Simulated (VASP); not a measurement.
# TaAl3 (I4/mmm) in VASP: further runs

TaAl3 is run at these levels: r2SCAN; tasks: single point.

Everything below comes from runs of VASP 6.6.1. Logs are shortened: lines on timing, memory, paths and dates and some standing lists are left out, and cuts for length are marked.

## 1. The cell of the first run

The structure is tetragonal, space group I4/mmm (No. 139). Conventional cell: a = 3.841 Å, b = 3.841 Å, c = 8.540 Å, α = 90.00°, β = 90.00°, γ = 90.00°. Within 3.6 Å of Ta (site symmetry 4/mmm) lie 12 Al at 2.72 to 2.87 Å. Within 3.6 Å of Al (site symmetry 4/mmm) lie 4 Ta at 2.72 Å and 8 Al at 2.87 Å. Within 3.6 Å of Al (site symmetry -4m2) lie 8 Al at 2.72 to 2.87 Å and 4 Ta at 2.87 Å.

## 2. Single point, r2SCAN

POSCAR

```
TaAl3
1.0
   -1.9205995331      1.9205995331      4.2700989619
    1.9205995331     -1.9205995331      4.2700989619
    1.9205995331      1.9205995331     -4.2700989619
Ta Al
1 3
Direct
    0.5000000000      0.5000000000      0.0000000000
    0.0000000000      0.0000000000      0.0000000000
    0.7500000000      0.2500000000      0.5000000000
    0.2500000000      0.7500000000      0.5000000000
```

INCAR.step1

```
SYSTEM = TaAl3
PREC = Accurate
ENCUT = 550
ISMEAR = 0
SIGMA = 0.05
LREAL = .False.
LASPH = .True.
NELM = 120
NBANDS = 18
GGA = PE
ALGO = Normal
EDIFF = 1E-5
LWAVE = .True.
LCHARG = .False.
GGA_COMPAT = .False.
```

INCAR.step2

```
SYSTEM = TaAl3
PREC = Accurate
ENCUT = 550
EDIFF = 1E-6
ISMEAR = 0
SIGMA = 0.05
LREAL = .False.
LASPH = .True.
NELM = 120
ALGO = Normal
ISIF = 2
LWAVE = .False.
LCHARG = .False.
METAGGA = R2SCAN
LMIXTAU = .True.
NBANDS = 18
ISTART = 1
GGA_COMPAT = .False.
```

KPOINTS

```
Automatic mesh
0
Gamma
  12 12 12
  0 0 0
```

Potentials or basis: VASP PAW PBE potentials, release 64 (Ta_pv, Al).

Command:

```sh
$ cat potpaw_PBE.64/Ta_pv/POTCAR potpaw_PBE.64/Al/POTCAR > POTCAR
$ cp INCAR.step1 INCAR
$ mpirun -np 1 vasp_std > vasp.out
$ cp INCAR.step2 INCAR
$ mpirun -np 1 vasp_std > vasp.out
```

OUTCAR:

```text
SYSTEM = TaAl3
   PREC = Accurate
   ENCUT = 550
   EDIFF = 1E-6
   ISMEAR = 0
   LREAL = .False.
   LASPH = .True.
   NELM = 120
   ISIF = 2
   METAGGA = R2SCAN
   ISTART = 1

 ion  position               nearest neighbor table
   1  0.500  0.500  0.000-   2 2.72   2 2.72   2 2.72   2 2.72   4 2.87   3 2.87   4 2.87   3 2.87
                             4 2.87   4 2.87   3 2.87   3 2.87
   2  0.000  0.000  0.000-   1 2.72   1 2.72   1 2.72   1 2.72   4 2.87   3 2.87   4 2.87   4 2.87
                             3 2.87   3 2.87   4 2.87   3 2.87
   3  0.750  0.250  0.500-   4 2.72   4 2.72   4 2.72   4 2.72   2 2.87   1 2.87   2 2.87   2 2.87
                             1 2.87   1 2.87   2 2.87   1 2.87
   4  0.250  0.750  0.500-   3 2.72   3 2.72   3 2.72   3 2.72   2 2.87   1 2.87   2 2.87   1 2.87
                             2 2.87   2 2.87   1 2.87   1 2.87

  LATTYP: Found a body centered tetragonal cell.
 ALAT       =     3.8411990662
 C/A-ratio  =     2.2233156305

  Lattice vectors:

 A1 = (  -1.9205995331,   1.9205995331,   4.2700989619)
 A2 = (   1.9205995331,  -1.9205995331,   4.2700989619)
 A3 = (   1.9205995331,   1.9205995331,  -4.2700989619)

Analysis of symmetry for initial positions (statically):
=====================================================================
 Subroutine PRICEL returns:
 Original cell was already a primitive cell.

 Routine SETGRP: Setting up the symmetry group for a
 body centered tetragonal supercell.

 Subroutine GETGRP returns: Found 16 space group operations
 (whereof 16 operations were pure point group operations)
 out of a pool of 16 trial point group operations.

The static configuration has the point symmetry D_4h.

Analysis of symmetry for dynamics (positions and initial velocities):
=====================================================================
 Subroutine PRICEL returns:
 Original cell was already a primitive cell.

 Routine SETGRP: Setting up the symmetry group for a
 body centered tetragonal supercell.

 Subroutine GETGRP returns: Found 16 space group operations
 (whereof 16 operations were pure point group operations)
 out of a pool of 16 trial point group operations.

The dynamic configuration has the point symmetry D_4h.

 Subroutine INISYM returns: Found 16 space group operations
 (whereof 16 operations are pure point group operations),
 and found     1 'primitive' translations

----------------------------------------------------------------------------------------

                                     Primitive cell

  volume of cell :      63.0045

  direct lattice vectors                    reciprocal lattice vectors
    -1.920599533  1.920599533  4.270098962     0.000000000  0.260335375  0.117093305
     1.920599533 -1.920599533  4.270098962     0.260335375  0.000000000  0.117093305
     1.920599533  1.920599533 -4.270098962     0.260335375  0.260335375  0.000000000

  length of vectors
     5.060746020  5.060746020  5.060746020     0.285456388  0.285456388  0.368169818

  position of ions in fractional coordinates (direct lattice)
     0.500000000  0.500000000  0.000000000
     0.000000000  0.000000000  0.000000000
     0.750000000  0.250000000  0.500000000
     0.250000000  0.750000000  0.500000000

  ion indices of the primitive-cell ions
   primitive index   ion index
                 1           1
                 2           2
                 3           3
                 4           4

----------------------------------------------------------------------------------------

 KPOINTS: Automatic mesh

Automatic generation of k-mesh.
 Grid dimensions read from file:
 generate k-points for:   12   12   12

 Generating k-lattice:

  Cartesian coordinates                     Fractional coordinates (reciprocal lattice)
     0.000000000  0.021694615  0.009757775     0.083333333  0.000000000  0.000000000
     0.021694615  0.000000000  0.009757775     0.000000000  0.083333333  0.000000000
     0.021694615  0.021694615  0.000000000     0.000000000  0.000000000  0.083333333

  Length of vectors
     0.023788032  0.023788032  0.030680818

  Shift w.r.t. Gamma in fractional coordinates (k-lattice)
     0.000000000  0.000000000  0.000000000

 Subroutine IBZKPT returns following result:
 ===========================================

 Found    163 irreducible k-points:

 Following reciprocal coordinates:
            Coordinates               Weight
  0.000000  0.000000  0.000000      1.000000
  0.083333  0.000000  0.000000      8.000000
  0.166667  0.000000 -0.000000      8.000000
  0.250000 -0.000000  0.000000      8.000000
  0.333333 -0.000000  0.000000      8.000000
  0.416667 -0.000000  0.000000      8.000000
[... 16 lines left out ...]
  0.500000  0.166667  0.000000     16.000000
 -0.416667  0.166667  0.000000     16.000000
 [... further k-points ...]
   k-points           NKPTS =    163   k-points in BZ     NKDIM =    163   number of bands    NBANDS=     18
   number of dos      NEDOS =    301   number of ions     NIONS =      4
   total plane-waves  NPLWV =  64000
   dimension x,y,z NGX =    40 NGY =   40 NGZ =   40
   dimension x,y,z NGXF=    80 NGYF=   80 NGZF=   80
   ions per type =               1   3
   NGX,Y,Z   is equivalent  to a cutoff of  13.14, 13.14, 13.14 a.u.
   NGXF,Y,Z  is equivalent  to a cutoff of  26.28, 26.28, 26.28 a.u.
 SYSTEM =  TaAl3
   PREC   = accura    normal or accurate (medium, high low for compatibility)
   ISTART =      1    job   : 0-new  1-cont  2-samecut
   ICHARG =      0    charge: 1-file 2-atom 10-const
   ISPIN  =      1    spin polarized calculation?
   LNONCOLLINEAR =      F non collinear calculations
   LSORBIT =      F    spin-orbit coupling
   LASPH  =      T    aspherical Exc in radial PAW
   ENCUT  =  550.0 eV  40.42 Ry    6.36 a.u.   9.68  9.68  9.68*2*pi/ulx,y,z
   NELM   =    120;   NELMIN=  2; NELMDL=  0     # of ELM steps
   EDIFF  = 0.1E-05   stopping-criterion for ELM
   LREAL  =      F    real-space projection
   EDIFFG = 0.1E-04   stopping-criterion for IOM
   NSW    =      0    number of steps for IOM
   IBRION =     -1    ionic relax: 0-MD 1-quasi-New 2-CG
   NFREE  =      0    steps in history (QN), initial steepest desc. (CG)
   ISIF   =      2    stress and relaxation
   ISYM   =      2    0-nonsym 1-usesym 2-fastsym
   POTIM  = 0.5000    time-step for ionic-motion
   TEBEG  =    0.0;   TEEND  =   0.0 temperature during run
   PSTRESS=    0.0 pullay stress
   NELECT =      20.0000    total number of electrons
   NUPDOWN=      -1.0000    fix difference up-down
   EMIN   =  10.00;   EMAX   =-10.00  energy-range for DOS
   EFERMI =   0.00;   METHOD = LEGACY
   ISMEAR =     0;   SIGMA  =   0.05  broadening in eV -4-tet -1-fermi 0-gaus
   EFERMI_NEDOS =   21; number of points for ismear=-14 and -15
   IALGO  =     38    algorithm
   IMIX   =      4    mixing-type and parameters
     AMIX     =   0.40;   BMIX     =  1.00
     AMIX_MAG =   1.60;   BMIX_MAG =  1.00
  volume/ion in A,a.u.               =      15.75       106.29
  Fermi-wavevector in a.u.,A,eV,Ry     =   1.116763  2.110376 16.968633  1.247159
  Thomas-Fermi vector in A             =   2.253380
   LORBIT       =      0    0 simple, 1 ext, 2 COOP (PROOUT), +10 PAW based schemes
   METAGGA = R2SCAN    functional components
   LHFCALC =     F    Hartree Fock is set to
   AEXX    =    0.0000 exact exchange contribution
   IVDW    =     0    specifies the selected vdW correction
   LEPSILON=     F    determine dielectric tensor
   LRPA    =     F    only Hartree local field effects (RPA)
 non-spin polarized calculation
 Gauss-broadening in eV      SIGMA  =   0.05
  energy-cutoff  :      550.00
  volume of cell :       63.00
 maximum number of plane-waves:      1868
   NGX = 19   NGY = 19   NGZ = 19

 number of electron      20.0000000 magnetization

 Free energy of the ion-electron system (eV)
  ---------------------------------------------------
  ext. energy  EPLUGINS =         0.00000000
  ---------------------------------------------------
  free energy    TOTEN  =       -70.27879584 eV

  energy without entropy =      -70.27762489  energy(sigma->0) =      -70.27821037

 E-fermi :   8.0038     XC(G=0): -11.9518

 val. band max:        8.0038283093   @ k =  -0.4167   0.5000   0.4167
 cond. band min:       8.0193237021   @ k =  -0.3333   0.4167   0.3333
 fundamental gap:      0.0154953928
 Fermi energy:         8.0038463187

 k-point     1 :       0.0000    0.0000    0.0000
  band No.  band energies     occupation
      1     -27.4506      2.00000
      2     -27.4506      2.00000
      3     -27.2723      2.00000
      4      -3.5247      2.00000
      5       3.8957      2.00000
      6       4.7805      2.00000
[... 10 lines left out ...]
     17      13.2438      0.00000
     18      14.8394      0.00000

 k-point     2 :       0.0833    0.0000    0.0000
  band No.  band energies     occupation
      1     -27.4541      2.00000
      2     -27.4503      2.00000
      3     -27.2722      2.00000
      4      -3.4240      2.00000
      5       3.6966      2.00000
      6       4.7708      2.00000
[... 10 lines left out ...]
     17      13.5571      0.00000
     18      15.0106      0.00000

 k-point     3 :       0.1667    0.0000   -0.0000
  band No.  band energies     occupation
      1     -27.4639      2.00000
      2     -27.4496      2.00000
      3     -27.2717      2.00000
      4      -3.1251      2.00000
      5       3.2647      2.00000
      6       4.3449      2.00000
[... 10 lines left out ...]
     17      14.0175      0.00000
     18      15.3033      0.00000

 k-point     4 :       0.2500   -0.0000    0.0000
  band No.  band energies     occupation
      1     -27.4773      2.00000
      2     -27.4487      2.00000
      3     -27.2712      2.00000
      4      -2.6371      2.00000
      5       2.6495      2.00000
      6       3.7364      2.00000
[... 10 lines left out ...]
     17      13.8061      0.00000
     18      14.5805      0.00000

 k-point     5 :       0.3333   -0.0000    0.0000
  band No.  band energies     occupation
      1     -27.4906      2.00000
      2     -27.4479      2.00000
      3     -27.2706      2.00000
      4      -1.9753      2.00000
      5       1.7908      2.00000
      6       3.2741      2.00000
[... 10 lines left out ...]
     17      14.2513      0.00000
     18      14.4488      0.00000

 k-point     6 :       0.4167   -0.0000    0.0000
  band No.  band energies     occupation
      1     -27.5003      2.00000
      2     -27.4472      2.00000
      3     -27.2701      2.00000
      4      -1.1620      2.00000
      5       0.7891      2.00000
      6       3.0109      2.00000
[... 10 lines left out ...]
     17      14.4419      0.00000
     18      14.6014      0.00000

 k-point     7 :       0.5000   -0.0000    0.0000
  band No.  band energies     occupation
      1     -27.5038      2.00000
      2     -27.4469      2.00000
      3     -27.2700      2.00000
      4      -0.2941      2.00000
      5      -0.1530      2.00000
      6       2.9249      2.00000
[... 10 lines left out ...]
     17      14.0830      0.00000
     18      14.8564      0.00000

 k-point     8 :       0.0833    0.0833    0.0000
  band No.  band energies     occupation
      1     -27.4542      2.00000
      2     -27.4536      2.00000
      3     -27.2722      2.00000
      4      -3.2904      2.00000
      5       3.2813      2.00000
      6       4.8704      2.00000
[... 10 lines left out ...]
     17      13.7685      0.00000
     18      15.2310      0.00000
[... 229 lines left out ...]
     17      13.8442      0.00000
     18      15.5267      0.00000

 k-point    20 :       0.2500    0.1667    0.0000
  band No.  band energies     occupation
      1     -27.4760      2.00000
      2     -27.4617      2.00000
      3     -27.2709      2.00000
      4      -2.0703      2.00000
      5       2.2560      2.00000
      6       3.3613      2.00000
[... 10 lines left out ...]
     17      14.6869      0.00000
     18      15.3323      0.00000

 k-point    21 :       0.3333    0.1667    0.0000
  band No.  band energies     occupation
      1     -27.4890      2.00000
      2     -27.4606      2.00000
      3     -27.2700      2.00000
      4      -1.3754      2.00000
      5       1.6731      2.00000
      6       2.8055      2.00000
[... 10 lines left out ...]
     17      14.7367      0.00000
     18      15.7276      0.00000

 k-point    22 :       0.4167    0.1667   -0.0000
  band No.  band energies     occupation
      1     -27.4986      2.00000
      2     -27.4597      2.00000
      3     -27.2692      2.00000
      4      -0.5471      2.00000
      5       0.7432      2.00000
      6       2.7246      2.00000
[... 10 lines left out ...]
     17      14.4560      0.00000
     18      15.2674      0.00000

 k-point    23 :       0.5000    0.1667    0.0000
  band No.  band energies     occupation
      1     -27.5020      2.00000
      2     -27.4594      2.00000
      3     -27.2687      2.00000
      4      -0.2240      2.00000
      5       0.3792      2.00000
      6       2.9137      2.00000
[... 10 lines left out ...]
     17      14.5610      0.00000
     18      15.5649      0.00000

 k-point    24 :      -0.4167    0.1667    0.0000
  band No.  band energies     occupation
      1     -27.4985      2.00000
      2     -27.4597      2.00000
      3     -27.2685      2.00000
      4      -1.1054      2.00000
      5       1.3563      2.00000
      6       3.3105      2.00000
[... 10 lines left out ...]
     17      14.7308      0.00000
     18      15.1291      0.00000

 [... further k-points ...]
[... 5 lines left out ...]
  --------------------------------------------------------------------------------------
  -------------------------------------------------------------------------------------
  Total       -0.3625832     -0.3625832     -0.6282974      0.0000000      0.0000000      0.0000000
  in kB       -9.2203337     -9.2203337    -15.9773314      0.0000000      0.0000000      0.0000000
  external PRESSURE =     -11.4726663 kB  Pullay stress =       0.0000000 kB

 VOLUME and BASIS-vectors are now :
 -----------------------------------------------------------------------------
  energy-cutoff  :      550.00
  volume of cell :       63.00
      direct lattice vectors                 reciprocal lattice vectors
    -1.920599533  1.920599533  4.270098962     0.000000000  0.260335375  0.117093305
     1.920599533 -1.920599533  4.270098962     0.260335375  0.000000000  0.117093305
     1.920599533  1.920599533 -4.270098962     0.260335375  0.260335375  0.000000000

 POSITION                                       TOTAL-FORCE (eV/Angst)
 -----------------------------------------------------------------------------------
      0.00000      0.00000      4.27010        -0.000000      0.000000     -0.000000
      0.00000      0.00000      0.00000        -0.000000      0.000000     -0.000000
     -0.00000      1.92060      2.13505         0.000000     -0.000000      0.000000
      1.92060     -0.00000      2.13505         0.000000     -0.000000      0.000000
 -----------------------------------------------------------------------------------
    total drift:                               -0.000000     -0.000000      0.000000

  FREE ENERGIE OF THE ION-ELECTRON SYSTEM (eV)
  ---------------------------------------------------
  free  energy   TOTEN  =       -70.2787958423 eV

  energy  without entropy=      -70.2776248940  energy(sigma->0) =      -70.27821037
```

Run time: 13 min. Hardware: 1 thread of Intel Xeon 6975P-C, shared host; peak memory 0.39 GiB.

Results:

* Free energy: -70.2788 eV
* Pressure: -1.1 GPa
* Band gap on the k mesh: zero (band 10 reaches 8.32 eV, above the bottom of band 11 at 7.86 eV)

Stress tensor (GPa, compression positive):
```
-0.92  0.00  0.00
 0.00 -0.92  0.00
 0.00  0.00 -1.60
```

Levels at points of the mesh, in eV from the Fermi level:
| k point | band 6 | band 7 | band 8 | band 9 | band 10 | band 11 | band 12 | band 13 | band 14 | band 15 |
| --- | --- | --- | --- | --- | --- | --- | --- | --- | --- | --- |
| (0.00, 0.00, 0.00) | -3.22 | -2.89 | -2.35 | -2.35 | 0.16 | 1.33 | 1.33 | 1.97 | 2.16 | 4.75 |
| (0.50, 0.00, 0.00) | -5.08 | -3.44 | -2.39 | -1.34 | -0.31 | 1.70 | 1.97 | 2.74 | 3.32 | 4.29 |
| (0.50, 0.50, 0.00) | -5.55 | -4.49 | -3.56 | -3.34 | -2.26 | 1.37 | 2.50 | 2.55 | 3.00 | 3.40 |
| (0.50, 0.50, 0.50) | -3.45 | -1.48 | -1.48 | -1.31 | -0.02 | -0.02 | 0.37 | 3.15 | 5.64 | 6.04 |

Caveat: the PAW data sets were made with another functional, which shifts forces and pressure a little; spin-orbit coupling is left out, which moves the levels of the heavy elements.

## 3. Single point, r2SCAN

POSCAR is that of step 2.

INCAR.step1

```
PREC = Accurate
ENCUT = 550
ISMEAR = 0
SIGMA = 0.05
LREAL = F
LASPH = T
NELM = 120
NBANDS = 18
GGA = PE
ALGO = Normal
EDIFF = 1E-5
LWAVE = T
LCHARG = F
GGA_COMPAT = F
```

INCAR.step2

```
PREC = Accurate
ENCUT = 550
EDIFF = 1E-6
ISMEAR = 0
SIGMA = 0.05
LREAL = F
LASPH = T
NELM = 120
ALGO = Normal
ISIF = 2
LWAVE = F
LCHARG = F
METAGGA = R2SCAN
LMIXTAU = T
NBANDS = 18
ISTART = 1
GGA_COMPAT = F
```

KPOINTS

```
regular mesh
0
Gamma
  12 12 12
```

Potentials or basis: VASP PAW PBE potentials, release 64 (Ta_pv, Al).

Command:

```sh
$ cat potpaw_PBE.64/Ta_pv/POTCAR potpaw_PBE.64/Al/POTCAR > POTCAR
$ cp INCAR.step1 INCAR
$ mpirun -np 1 vasp_std > vasp.out
$ cp INCAR.step2 INCAR
$ mpirun -np 1 vasp_std > vasp.out
```

Wall time 13 min (1 thread of Intel Xeon 6975P-C, shared host); peak memory 0.39 GiB.

The run converged. Its results:

| Property | Result |
| --- | --- |
| Free energy | -70.2788 eV |
| Pressure | -1.1 GPa |
| Band gap on the k mesh | zero (band 10 reaches 8.32 eV, above the bottom of band 11 at 7.86 eV) |

Stress tensor (GPa, compression positive):
```
-0.92  0.00  0.00
 0.00 -0.92  0.00
 0.00  0.00 -1.60
```

Levels at points of the mesh, in eV from the Fermi level:
```
           k point  band 6  band 7  band 8  band 9  band 10  band 11  band 12  band 13  band 14  band 15
(0.00, 0.00, 0.00)   -3.22   -2.89   -2.35   -2.35     0.16     1.33     1.33     1.97     2.16     4.75
(0.50, 0.00, 0.00)   -5.08   -3.44   -2.39   -1.34    -0.31     1.70     1.97     2.74     3.32     4.29
(0.50, 0.50, 0.00)   -5.55   -4.49   -3.56   -3.34    -2.26     1.37     2.50     2.55     3.00     3.40
(0.50, 0.50, 0.50)   -3.45   -1.48   -1.48   -1.31    -0.02    -0.02     0.37     3.15     5.64     6.04
```

Caveat: the PAW data sets were made with another functional, which shifts forces and pressure a little; spin-orbit coupling is left out, which moves the levels of the heavy elements.
